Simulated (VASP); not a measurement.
# CoRh2O4: magnetic orders, part 2 of 3

Aim: compare collinear orders of CoRh2O4. The start is a computed cell from the Materials Project.

VASP 6.6.1, plane waves and PAW; the level of theory is named at each step.

Still holding for the runs below: The magnetic state follows from one typed start and may not be the lowest.

So far: Starting point; Magnetic order, start order ferro.

## 2. Magnetic order, start order ferro (continued)

Level of this step: PBE, DFT+U (Co d 3.5 eV, Rh d 2 eV), spin-polarised, from parallel moments; plane waves and PAW (Co, Rh_pv, O) (VASP).

Spin density in the ac plane at fractional y = 0.348, with atoms of O within 0.2 Å of it.

Values in e/Å³, 9 rows by 16 columns, each cell a mean:
```
0.00 0.00 0.00 0.00 0.01 0.04 0.05 0.02 0.00 0.00 0.00 0.00 0.01 0.04 0.05 0.02
0.01 0.00 0.00 0.00 0.00 0.02 0.04 0.03 0.00 0.00 0.00 0.00 0.00 0.01 0.04 0.03
0.00 0.00 0.00 0.00 0.00 0.00 0.00 0.03 0.03 0.01 0.00 0.00 0.00 0.00 0.00 0.00
0.00 0.00 0.00 0.00 0.00 0.00 0.00 0.10 0.36 0.26 0.04 0.00 0.00 0.00 0.00 0.00
0.00 0.00 0.00 0.00 0.01 0.02 0.02 0.04 0.18 0.27 0.14 0.03 0.00 0.02 0.02 0.00
0.01 0.00 0.00 0.00 0.01 0.04 0.07 0.03 0.00 0.00 0.00 0.00 0.00 0.04 0.07 0.03
0.01 0.00 0.00 0.00 0.00 0.01 0.01 0.01 0.00 0.00 0.00 0.00 0.00 0.00 0.01 0.01
0.00 0.00 0.00 0.00 0.00 0.00 0.00 0.00 0.00 0.00 0.00 0.00 0.00 0.00 0.00 0.00
0.00 0.00 0.00 0.00 0.01 0.01 0.01 0.00 0.00 0.00 0.00 0.00 0.00 0.00 0.00 0.00
```
Columns run along a (6.0 Å), rows up along c (6.0 Å). Atoms in or near the plane, at fractional coordinates: O at (0.88, 0.88), O at (0.37, 0.90), O at (0.37, 0.37), O at (0.90, 0.37).

Valence density in the ac plane at fractional y = 0.348, with atoms of O within 0.2 Å of it. It is the smooth field of the valence electrons, not physical close to the nuclei.

Values in e/Å³, 9 rows by 16 columns, each cell a mean:
```
0.6 0.3 0.2 0.5 2.0 5.3 5.7 2.5 0.6 0.3 0.2 0.4 1.7 4.7 5.3 2.4
1.1 0.3 0.1 0.1 0.4 1.6 3.2 2.5 0.9 0.2 0.1 0.1 0.5 2.0 4.4 3.7
0.5 0.2 0.1 0.1 0.1 0.1 0.3 0.5 0.4 0.2 0.1 0.1 0.1 0.2 0.4 0.6
0.4 0.4 0.2 0.2 0.2 0.2 0.2 0.4 0.7 0.6 0.3 0.2 0.2 0.2 0.2 0.3
0.4 0.4 0.4 0.6 1.4 2.2 1.5 0.6 0.5 0.6 0.4 0.4 0.8 1.9 2.1 1.0
1.5 0.4 0.2 0.4 1.7 5.1 6.1 3.0 0.7 0.2 0.2 0.2 0.7 3.0 6.3 5.0
1.4 0.5 0.2 0.2 0.3 1.0 2.2 2.0 0.8 0.2 0.1 0.1 0.1 0.5 1.5 2.4
0.4 0.3 0.2 0.2 0.2 0.2 0.3 0.4 0.4 0.3 0.1 0.1 0.1 0.1 0.2 0.3
0.4 0.4 0.4 0.5 1.1 1.4 0.9 0.4 0.4 0.4 0.3 0.4 0.6 0.8 0.6 0.4
```
Columns run along a (6.0 Å), rows up along c (6.0 Å). Atoms in or near the plane, at fractional coordinates: O at (0.88, 0.88), O at (0.37, 0.90), O at (0.37, 0.37), O at (0.90, 0.37).

The largest moment at the end is 2.66 μB, and the moments of the cell sum to 6.00 μB.

## 3. Magnetic order, start order antiferro

This step: PBE, DFT+U (Co d 3.5 eV, Rh d 2 eV), spin-polarised, from moments of both signs; plane waves and PAW (Co, Rh_pv, O) (VASP 6.6.1).

File INCAR:

```
SYSTEM = CoRh2O4
PREC = Normal
ENCUT = 480
EDIFF = 1E-06
NELM = 150
ISMEAR = -1
SIGMA = 0.02
LREAL = .FALSE.
ALGO = Normal
GGA = PE
NBANDS = 85
ISPIN = 2
MAGMOM = 3 -3 1 1 -1 -1 0 0 0 0 0 0 0 0
LDAU = .TRUE.
LDAUTYPE = 2
LDAUL = 2 2 -1
LDAUU = 3.5 2 0
LDAUJ = 0 0 0
LDAUPRINT = 1
LASPH = .TRUE.
LMAXMIX = 4
LORBIT = 11
LWAVE = .FALSE.
LCHARG = .TRUE.
KPAR = 4
AMIX = 0.2
BMIX = 1E-04
AMIX_MAG = 0.8
BMIX_MAG = 1E-04
```

File POSCAR:

```
CoRh2O4
1.0
    0.0000000000      4.2517911642      4.2517911642
    4.2517911642      0.0000000000      4.2517911642
    4.2517911642      4.2517911642      0.0000000000
Co Rh O
2 4 8
Direct
    0.5000000000      0.5000000000      0.5000000000
    0.7500000000      0.7500000000      0.7500000000
    0.1250000000      0.1250000000      0.6250000000
    0.1250000000      0.1250000000      0.1250000000
    0.1250000000      0.6250000000      0.1250000000
    0.6250000000      0.1250000000      0.1250000000
    0.8838629600      0.3484111100      0.8838629600
    0.8838629600      0.8838629600      0.8838629600
    0.8838629600      0.8838629600      0.3484111100
    0.3661370400      0.3661370300      0.9015889000
    0.3661370300      0.9015889000      0.3661370400
    0.3484111100      0.8838629600      0.8838629600
    0.3661370400      0.3661370300      0.3661370400
    0.9015889000      0.3661370400      0.3661370300
```

File KPOINTS:

```
Automatic mesh
0
Gamma
6 6 6
0 0 0
```

Potentials, in the order of the species: Co, Rh_pv and O (PBE family, release 64).

On the command line:

```
mpirun -np 4 vasp_std
```

The program printed:

```text
[... set-up lines as in an earlier step ...]
 entering main loop
       N       E                     dE             d eps       ncg     rms          rms(c)
DAV:   1     0.161237341121E+04    0.16124E+04   -0.64201E+04 10336   0.160E+03
DAV:   2     0.818714240397E+02   -0.15305E+04   -0.14213E+04 10592   0.492E+02
DAV:   3    -0.886835547163E+02   -0.17055E+03   -0.15735E+03 10599   0.172E+02
DAV:   4    -0.967747543422E+02   -0.80912E+01   -0.78662E+01 11550   0.398E+01
DAV:   5    -0.969701509691E+02   -0.19540E+00   -0.19462E+00 12112   0.653E+00    0.660E+01
DAV:   6    -0.100825378434E+03   -0.38552E+01   -0.43623E+01 13912   0.106E+02    0.762E+01
DAV:   7    -0.795547412669E+02    0.21271E+02   -0.32789E+01 13427   0.690E+01    0.325E+01
DAV:   8    -0.828740100123E+02   -0.33193E+01   -0.65610E+00 14179   0.127E+01    0.242E+01
DAV:   9    -0.838817151818E+02   -0.10077E+01   -0.14625E+00 14428   0.143E+01    0.927E+00
DAV:  10    -0.848555122247E+02   -0.97380E+00   -0.49973E-01 14642   0.936E+00    0.302E+00
DAV:  11    -0.849098108962E+02   -0.54299E-01   -0.93316E-02 14184   0.298E+00    0.148E+00
DAV:  12    -0.849243855925E+02   -0.14575E-01   -0.22552E-02 14008   0.147E+00    0.864E-01
DAV:  13    -0.849292394798E+02   -0.48539E-02   -0.94208E-03 12424   0.137E+00    0.476E-01
DAV:  14    -0.849342244132E+02   -0.49849E-02   -0.39603E-03 14456   0.733E-01    0.275E-01
DAV:  15    -0.849347722598E+02   -0.54785E-03   -0.16359E-03 12856   0.278E-01    0.937E-02
DAV:  16    -0.849348633604E+02   -0.91101E-04   -0.17305E-04 13408   0.111E-01    0.567E-02
DAV:  17    -0.849348891212E+02   -0.25761E-04   -0.35882E-05 15544   0.868E-02    0.288E-02
DAV:  18    -0.849349301199E+02   -0.40999E-04   -0.30373E-05 14552   0.654E-02    0.238E-02
DAV:  19    -0.849349452998E+02   -0.15180E-04   -0.14478E-05 14568   0.314E-02    0.153E-02
DAV:  20    -0.849349520873E+02   -0.67875E-05   -0.69893E-06 12736   0.317E-02    0.867E-03
DAV:  21    -0.849349525070E+02   -0.41976E-06   -0.23754E-06  9936   0.111E-02
   1 F= -.84934953E+02 E0= -.84934953E+02  d E =-.120673E-12  mag=     0.0000
```

Wall time 2.2 min (4 MPI ranks of Intel Xeon 6975P-C (Granite Rapids), shared host); peak memory 2.1 GiB.

From OUTCAR (step 3):

```text
 Found     30 irreducible k-points:

   k-points           NKPTS =     30   k-points in BZ     NKDIM =     30   number of bands    NBANDS=     85

   NELECT =     126.0000    total number of electrons

atom =   1  type =  1  l = 2

 onsite density matrix

spin component  1

  0.9841  0.0000  0.0001  0.0000  0.0000
  0.0000  0.9841  0.0000  0.0000  0.0000
  0.0001  0.0000  0.9645  0.0000 -0.0000
  0.0000  0.0000  0.0000  0.9841  0.0000
  0.0000  0.0000 -0.0000  0.0000  0.9645

spin component  2

  0.1267  0.0000  0.0001  0.0000  0.0000
  0.0000  0.1267  0.0000  0.0000  0.0000
  0.0001  0.0000  0.9541  0.0000 -0.0000
  0.0000  0.0000  0.0000  0.1267  0.0000
  0.0000  0.0000 -0.0000  0.0000  0.9541

 occupancies and eigenvectors

  o =  0.1267  v =  0.0000  0.0000  0.0000  0.0000  0.0000 -1.0000  0.0000  0.0001  0.0000  0.0000      0.0000  0.0000  0.0000  0.0000  0.0000  0.0000  0.0000  0.0000  0.0000  0.0000
  o =  0.1267  v =  0.0000  0.0000  0.0000  0.0000  0.0000  0.0000 -0.7071  0.0000  0.7071 -0.0000      0.0000  0.0000  0.0000  0.0000  0.0000  0.0000  0.0000  0.0000  0.0000  0.0000
  o =  0.1267  v =  0.0000  0.0000  0.0000  0.0000  0.0000  0.0000  0.7071  0.0000  0.7071  0.0000      0.0000  0.0000  0.0000  0.0000  0.0000  0.0000  0.0000  0.0000  0.0000  0.0000
  o =  0.9541  v =  0.0000  0.0000  0.0000  0.0000  0.0000 -0.0001  0.0000 -1.0000  0.0000  0.0000      0.0000  0.0000  0.0000  0.0000  0.0000  0.0000  0.0000  0.0000  0.0000  0.0000
  o =  0.9541  v =  0.0000  0.0000  0.0000  0.0000  0.0000  0.0000  0.0000  0.0000  0.0000 -1.0000      0.0000  0.0000  0.0000  0.0000  0.0000  0.0000  0.0000  0.0000  0.0000  0.0000
  o =  0.9645  v =  0.0000 -0.0000  0.0000  0.0000 -1.0000  0.0000  0.0000  0.0000  0.0000  0.0000      0.0000  0.0000  0.0000  0.0000  0.0000  0.0000  0.0000  0.0000  0.0000  0.0000
  o =  0.9645  v = -0.0041  0.0000  1.0000  0.0000  0.0000  0.0000  0.0000  0.0000  0.0000  0.0000      0.0000  0.0000  0.0000  0.0000  0.0000  0.0000  0.0000  0.0000  0.0000  0.0000
  o =  0.9841  v = -1.0000  0.0000 -0.0041  0.0000  0.0000  0.0000  0.0000  0.0000  0.0000  0.0000      0.0000  0.0000  0.0000  0.0000  0.0000  0.0000  0.0000  0.0000  0.0000  0.0000
  o =  0.9841  v =  0.0000  0.7071  0.0000 -0.7071 -0.0000  0.0000  0.0000  0.0000  0.0000  0.0000      0.0000  0.0000  0.0000  0.0000  0.0000  0.0000  0.0000  0.0000  0.0000  0.0000
  o =  0.9841  v =  0.0000 -0.7071  0.0000 -0.7071  0.0000  0.0000  0.0000  0.0000  0.0000  0.0000      0.0000  0.0000  0.0000  0.0000  0.0000  0.0000  0.0000  0.0000  0.0000  0.0000

atom =   2  type =  1  l = 2

 onsite density matrix

spin component  1

  0.1267  0.0000 -0.0001  0.0000  0.0000
  0.0000  0.1267  0.0000 -0.0000  0.0000
 -0.0001  0.0000  0.9541  0.0000  0.0000
  0.0000 -0.0000  0.0000  0.1267  0.0000
  0.0000  0.0000  0.0000  0.0000  0.9541

spin component  2

  0.9841  0.0000 -0.0001  0.0000  0.0000
  0.0000  0.9841  0.0000 -0.0000  0.0000
 -0.0001  0.0000  0.9645  0.0000 -0.0000
  0.0000 -0.0000  0.0000  0.9841  0.0000
  0.0000  0.0000 -0.0000  0.0000  0.9645

 occupancies and eigenvectors

  o =  0.1267  v = -1.0000  0.0000 -0.0001  0.0000  0.0000  0.0000  0.0000  0.0000  0.0000  0.0000      0.0000  0.0000  0.0000  0.0000  0.0000  0.0000  0.0000  0.0000  0.0000  0.0000
  o =  0.1267  v =  0.0000  0.7071  0.0000  0.7071  0.0000  0.0000  0.0000  0.0000  0.0000  0.0000      0.0000  0.0000  0.0000  0.0000  0.0000  0.0000  0.0000  0.0000  0.0000  0.0000
  o =  0.1267  v =  0.0000  0.7071  0.0000 -0.7071  0.0000  0.0000  0.0000  0.0000  0.0000  0.0000      0.0000  0.0000  0.0000  0.0000  0.0000  0.0000  0.0000  0.0000  0.0000  0.0000
  o =  0.9541  v = -0.0001  0.0000  1.0000  0.0000  0.0000  0.0000  0.0000  0.0000  0.0000  0.0000      0.0000  0.0000  0.0000  0.0000  0.0000  0.0000  0.0000  0.0000  0.0000  0.0000
  o =  0.9541  v =  0.0000  0.0000  0.0000  0.0000 -1.0000  0.0000  0.0000  0.0000  0.0000  0.0000      0.0000  0.0000  0.0000  0.0000  0.0000  0.0000  0.0000  0.0000  0.0000  0.0000
  o =  0.9645  v =  0.0000  0.0000  0.0000  0.0000  0.0000  0.0000  0.0000  0.0000 -0.0000  1.0000      0.0000  0.0000  0.0000  0.0000  0.0000  0.0000  0.0000  0.0000  0.0000  0.0000
  o =  0.9645  v =  0.0000  0.0000  0.0000  0.0000  0.0000  0.0041  0.0000  1.0000  0.0000 -0.0000      0.0000  0.0000  0.0000  0.0000  0.0000  0.0000  0.0000  0.0000  0.0000  0.0000
  o =  0.9841  v =  0.0000  0.0000  0.0000  0.0000  0.0000  1.0000 -0.0000 -0.0041 -0.0000  0.0000      0.0000  0.0000  0.0000  0.0000  0.0000  0.0000  0.0000  0.0000  0.0000  0.0000
  o =  0.9841  v =  0.0000  0.0000  0.0000  0.0000  0.0000  0.0000  0.7071 -0.0000  0.7071  0.0000      0.0000  0.0000  0.0000  0.0000  0.0000  0.0000  0.0000  0.0000  0.0000  0.0000
  o =  0.9841  v =  0.0000  0.0000  0.0000  0.0000  0.0000 -0.0000 -0.7071  0.0000  0.7071  0.0000      0.0000  0.0000  0.0000  0.0000  0.0000  0.0000  0.0000  0.0000  0.0000  0.0000

atom =   3  type =  2  l = 2

 onsite density matrix

spin component  1

  0.9239  0.0014 -0.0030  0.0014  0.0000
  0.0014  0.9239 -0.0015 -0.0014  0.0026
 -0.0030 -0.0015  0.3965 -0.0015  0.0000
  0.0014 -0.0014 -0.0015  0.9239 -0.0026
  0.0000  0.0026  0.0000 -0.0026  0.3965

spin component  2

 occupancies and eigenvectors

[...]
o =  0.9211  v =  0.5770 -0.5775 -0.0000  0.5775 -0.0000  0.0000  0.0000  0.0000  0.0000  0.0000      0.0000  0.0000  0.0000  0.0000  0.0000  0.0000  0.0000  0.0000  0.0000  0.0000
  o =  0.9254  v =  0.0000  0.0000  0.0000  0.0000  0.0000  0.8162  0.4085  0.0070 -0.4085  0.0000      0.0000  0.0000  0.0000  0.0000  0.0000  0.0000  0.0000  0.0000  0.0000  0.0000
  o =  0.9254  v =  0.0000  0.0000  0.0000  0.0000  0.0000 -0.0000 -0.7071 -0.0000 -0.7071  0.0070      0.0000  0.0000  0.0000  0.0000  0.0000  0.0000  0.0000  0.0000  0.0000  0.0000
  o =  0.9254  v =  0.0000 -0.7071  0.0000 -0.7071  0.0070  0.0000  0.0000  0.0000  0.0000  0.0000      0.0000  0.0000  0.0000  0.0000  0.0000  0.0000  0.0000  0.0000  0.0000  0.0000
  o =  0.9254  v = -0.8167 -0.4080 -0.0070  0.4080  0.0000  0.0000  0.0000  0.0000  0.0000  0.0000      0.0000  0.0000  0.0000  0.0000  0.0000  0.0000  0.0000  0.0000  0.0000  0.0000

 E-fermi :   7.0140

 spin component 1
 k-point     1 :       0.0000    0.0000    0.0000
  band No.  band energies     occupation
    ...
     59       5.7716      1.00000
     60       5.7716      1.00000
     61       6.2081      1.00000
     62       6.2082      1.00000
     63       6.2082      1.00000
     64       8.9036      0.00000
     65       8.9040      0.00000
     66       8.9042      0.00000
     67       9.7363      0.00000
     68       9.7363      0.00000
    ...

 k-point     2 :       0.1667    0.0000    0.0000
  band No.  band energies     occupation
    ...
     59       5.8289      1.00000
     60       5.8289      1.00000
     61       6.1859      1.00000
     62       6.1860      1.00000
     63       6.2079      1.00000
     64       8.8570      0.00000
     65       8.8573      0.00000
     66       8.9058      0.00000
     67       9.6222      0.00000
     68       9.6223      0.00000
    ...

 k-point     3 :       0.3333    0.0000    0.0000
  band No.  band energies     occupation
    ...
     59       5.9467      1.00000
     60       5.9467      1.00000
     61       6.1550      1.00000
     62       6.1550      1.00000
     63       6.1912      1.00000
     64       8.7576      0.00000
     65       8.7578      0.00000
     66       8.9584      0.00000
     67       9.4025      0.00000
     68       9.4026      0.00000
    ...

 k-point     4 :       0.5000    0.0000    0.0000
  band No.  band energies     occupation
    ...
     59       5.9998      1.00000
     60       5.9998      1.00000
     61       6.1528      1.00000
     62       6.1529      1.00000
     63       6.1733      1.00000
     64       8.7023      0.00000
     65       8.7025      0.00000
     66       9.0474      0.00000
     67       9.3101      0.00000
     68       9.3102      0.00000
    ...

  Total        5.0863110      5.0863110      5.0845535     -0.0000000      0.0000000      0.0000000
  in kB       53.0112106     53.0112106     52.9928933     -0.0000000      0.0000000      0.0000000
  external PRESSURE =      53.0051049 kB  Pullay stress =       0.0000000 kB

 POSITION                                       TOTAL-FORCE (eV/Angst)
 -----------------------------------------------------------------------------------
      4.25179      4.25179      4.25179        -0.000000     -0.000000     -0.000184
      6.37769      6.37769      6.37769        -0.000000     -0.000000     -0.000184
      3.18884      3.18884      1.06295        -0.000013     -0.000013     -0.000035
      1.06295      1.06295      1.06295         0.000013      0.000013     -0.000035
      3.18884      1.06295      3.18884         0.000013     -0.000013     -0.000035
      1.06295      3.18884      3.18884        -0.000013      0.000013     -0.000035
      5.23937      7.51600      5.23937        -0.082032      0.082032     -0.082006
      7.51600      7.51600      7.51600         0.082148      0.082148      0.082133
      5.23937      5.23937      7.51600        -0.082148     -0.082148      0.082133
      5.39011      5.39011      3.11348         0.082032      0.082032     -0.082006
      5.39011      3.11348      5.39011         0.082148     -0.082148      0.082133
      7.51600      5.23937      5.23937         0.082032     -0.082032     -0.082006
      3.11348      3.11348      3.11348        -0.082032     -0.082032     -0.082006
      3.11348      5.39011      5.39011        -0.082148      0.082148      0.082133
 -----------------------------------------------------------------------------------
    total drift:                                0.000049     -0.000000      0.000644

  FREE ENERGIE OF THE ION-ELECTRON SYSTEM (eV)
  ---------------------------------------------------
  free  energy   TOTEN  =       -84.9349525070 eV

  energy  without entropy=      -84.9349525070  energy(sigma->0) =      -84.93495251

 total charge
# of ion       s       p       d       tot
------------------------------------------
    1        0.340   0.406   7.145   7.890
    2        0.340   0.406   7.145   7.890
    3        0.325   6.306   7.080  13.711
    4        0.325   6.306   7.080  13.711
    5        0.325   6.306   7.080  13.711
    6        0.325   6.306   7.080  13.711
    7        1.557   3.442   0.000   4.999
    8        1.557   3.442   0.000   4.999
    9        1.557   3.442   0.000   4.999
   10        1.557   3.442   0.000   4.999
   11        1.557   3.442   0.000   4.999
   12        1.557   3.442   0.000   4.999
   13        1.557   3.442   0.000   4.999
   14        1.557   3.442   0.000   4.999
--------------------------------------------------
tot         14.436  53.569  42.609 110.614

 magnetization (x)
# of ion       s       p       d       tot
------------------------------------------
    1        0.016   0.045   2.591   2.652
    2       -0.016  -0.045  -2.591  -2.652
    3       -0.000  -0.000  -0.000  -0.000
    4       -0.000  -0.000  -0.000  -0.000
    5        0.000   0.000   0.000   0.000
    6        0.000   0.000   0.000   0.000
    7       -0.004  -0.023   0.000  -0.027
    8       -0.004  -0.023   0.000  -0.027
    9       -0.004  -0.023   0.000  -0.027
   10        0.004   0.023   0.000   0.027
   11        0.004   0.023   0.000   0.027
   12       -0.004  -0.023   0.000  -0.027
   13        0.004   0.023   0.000   0.027
   14        0.004   0.023   0.000   0.027
--------------------------------------------------
tot          0.000   0.000   0.000   0.000

[... 7 parts as in an earlier step ...]

[... 8 further parts left out ...]
```

Numbers from this step:

```
electronic cycles              : 21
free energy (TOTEN)            : -84.9350 eV
Fermi energy                   : 7.014 eV
gap on the k-mesh              : 1.422 eV
least direct gap on the k-mesh : 1.433 eV
```

Spin moment in the PAW sphere by atom:

| atom | spin moment in the PAW sphere (μB) |
| --- | --- |
| Co1 | 2.65 |
| Co2 | -2.65 |
| Rh3 | 0.00 |
| Rh4 | 0.00 |
| Rh5 | 0.00 |
| Rh6 | 0.00 |
| O7 | -0.03 |
| O8 | -0.03 |
| O9 | -0.03 |
| O10 | 0.03 |
| O11 | 0.03 |
| O12 | -0.03 |
| O13 | 0.03 |
| O14 | 0.03 |

Force by atom:

| atom | x (eV/Å) | y (eV/Å) | z (eV/Å) | size |
| --- | --- | --- | --- | --- |
| Co1 | 0.000 | 0.000 | 0.000 | 0.000 |
| Co2 | 0.000 | 0.000 | 0.000 | 0.000 |
| Rh3 | 0.000 | 0.000 | 0.000 | 0.000 |
| Rh4 | 0.000 | 0.000 | 0.000 | 0.000 |
| Rh5 | 0.000 | 0.000 | 0.000 | 0.000 |
| Rh6 | 0.000 | 0.000 | 0.000 | 0.000 |
| O7 | -0.082 | 0.082 | -0.082 | 0.142 |
| O8 | 0.082 | 0.082 | 0.082 | 0.142 |
| O9 | -0.082 | -0.082 | 0.082 | 0.142 |
| O10 | 0.082 | 0.082 | -0.082 | 0.142 |
| O11 | 0.082 | -0.082 | 0.082 | 0.142 |
| O12 | 0.082 | -0.082 | -0.082 | 0.142 |
| O13 | -0.082 | -0.082 | -0.082 | 0.142 |
| O14 | -0.082 | 0.082 | 0.082 | 0.142 |

Spin density in the ac plane at fractional y = 0.348, with atoms of O within 0.2 Å of it.

Values in e/Å³, 9 rows by 16 columns, each cell a mean:
```
 0.00  0.00  0.00  0.00  0.01  0.02  0.03  0.01  0.00  0.00  0.00  0.00 -0.01 -0.02 -0.03 -0.01
 0.00  0.00  0.00  0.00  0.00  0.01  0.04  0.02  0.00  0.00  0.00  0.00  0.00 -0.01 -0.03 -0.02
 0.00  0.00  0.00  0.00  0.00  0.00  0.00  0.03  0.03  0.01  0.00  0.00  0.00  0.00  0.00  0.00
 0.00  0.00  0.00  0.00  0.00  0.00  0.00  0.10  0.36  0.26  0.04  0.00  0.00  0.00  0.00  0.00
 0.00  0.00  0.00  0.00  0.00  0.02  0.01  0.03  0.18  0.27  0.14  0.03  0.00  0.02  0.01  0.00
 0.01  0.00  0.00  0.00  0.01  0.02  0.05  0.03  0.00  0.00  0.00  0.00  0.00  0.04  0.05  0.02
 0.01  0.00  0.00  0.00  0.00  0.01  0.01  0.01  0.00  0.00  0.00  0.00  0.00  0.00  0.01  0.01
 0.00  0.00  0.00  0.00  0.00  0.00  0.00  0.00  0.00  0.00  0.00  0.00  0.00  0.00  0.00  0.00
 0.00  0.00  0.00  0.00  0.01  0.01  0.00  0.00  0.00  0.00  0.00  0.00  0.00  0.00  0.00  0.00
```
Columns run along a (6.0 Å), rows up along c (6.0 Å). Atoms in or near the plane, at fractional coordinates: O at (0.88, 0.88), O at (0.37, 0.90), O at (0.37, 0.37), O at (0.90, 0.37).

Valence density in the ac plane at fractional y = 0.348, with atoms of O within 0.2 Å of it. It is the smooth field of the valence electrons, not physical close to the nuclei.

Values in e/Å³, 9 rows by 16 columns, each cell a mean:
```
0.6 0.3 0.2 0.5 2.0 5.3 5.7 2.5 0.6 0.3 0.2 0.4 1.7 4.7 5.3 2.4
1.1 0.3 0.1 0.1 0.4 1.6 3.2 2.5 0.9 0.2 0.1 0.1 0.5 2.0 4.4 3.7
0.5 0.2 0.1 0.1 0.1 0.1 0.3 0.5 0.4 0.2 0.1 0.1 0.1 0.2 0.4 0.6
0.4 0.4 0.2 0.2 0.2 0.2 0.2 0.4 0.7 0.6 0.3 0.2 0.2 0.2 0.2 0.3
0.4 0.4 0.4 0.6 1.4 2.2 1.5 0.6 0.5 0.6 0.4 0.4 0.8 1.9 2.1 1.0
1.5 0.4 0.2 0.4 1.7 5.1 6.1 3.0 0.7 0.2 0.2 0.2 0.7 3.0 6.3 5.0
1.4 0.5 0.2 0.2 0.3 1.0 2.2 2.0 0.8 0.2 0.1 0.1 0.1 0.5 1.5 2.4
0.4 0.3 0.2 0.2 0.2 0.2 0.3 0.4 0.4 0.3 0.1 0.1 0.1 0.1 0.2 0.3
0.4 0.4 0.4 0.5 1.1 1.4 0.9 0.4 0.4 0.4 0.3 0.4 0.6 0.8 0.6 0.4
```
Columns run along a (6.0 Å), rows up along c (6.0 Å). Atoms in or near the plane, at fractional coordinates: O at (0.88, 0.88), O at (0.37, 0.90), O at (0.37, 0.37), O at (0.90, 0.37).

The largest moment at the end is 2.65 μB, and the moments of the cell sum to 0.00 μB.

(Part 2 of 3 ends here.)

[Lines on the potential files, build, host, timing and source positions are cut from VASP's logs without a mark.]

[Logs are printed without paths, hosts, clocks, repeated set-up lines and the standing remarks that a program may print on its own settings, such as how far it seeks lower states.]

[Hosts, paths, dates, database ids (printed as entryN), source tags and the programs' standing remarks are cut or masked in the printed files.]

[Runs that stopped without an error message from VASP are left out.]

[In band tables of VASP the shares of atoms and orbitals are scaled to a sum of 1 inside the atoms' spheres.]
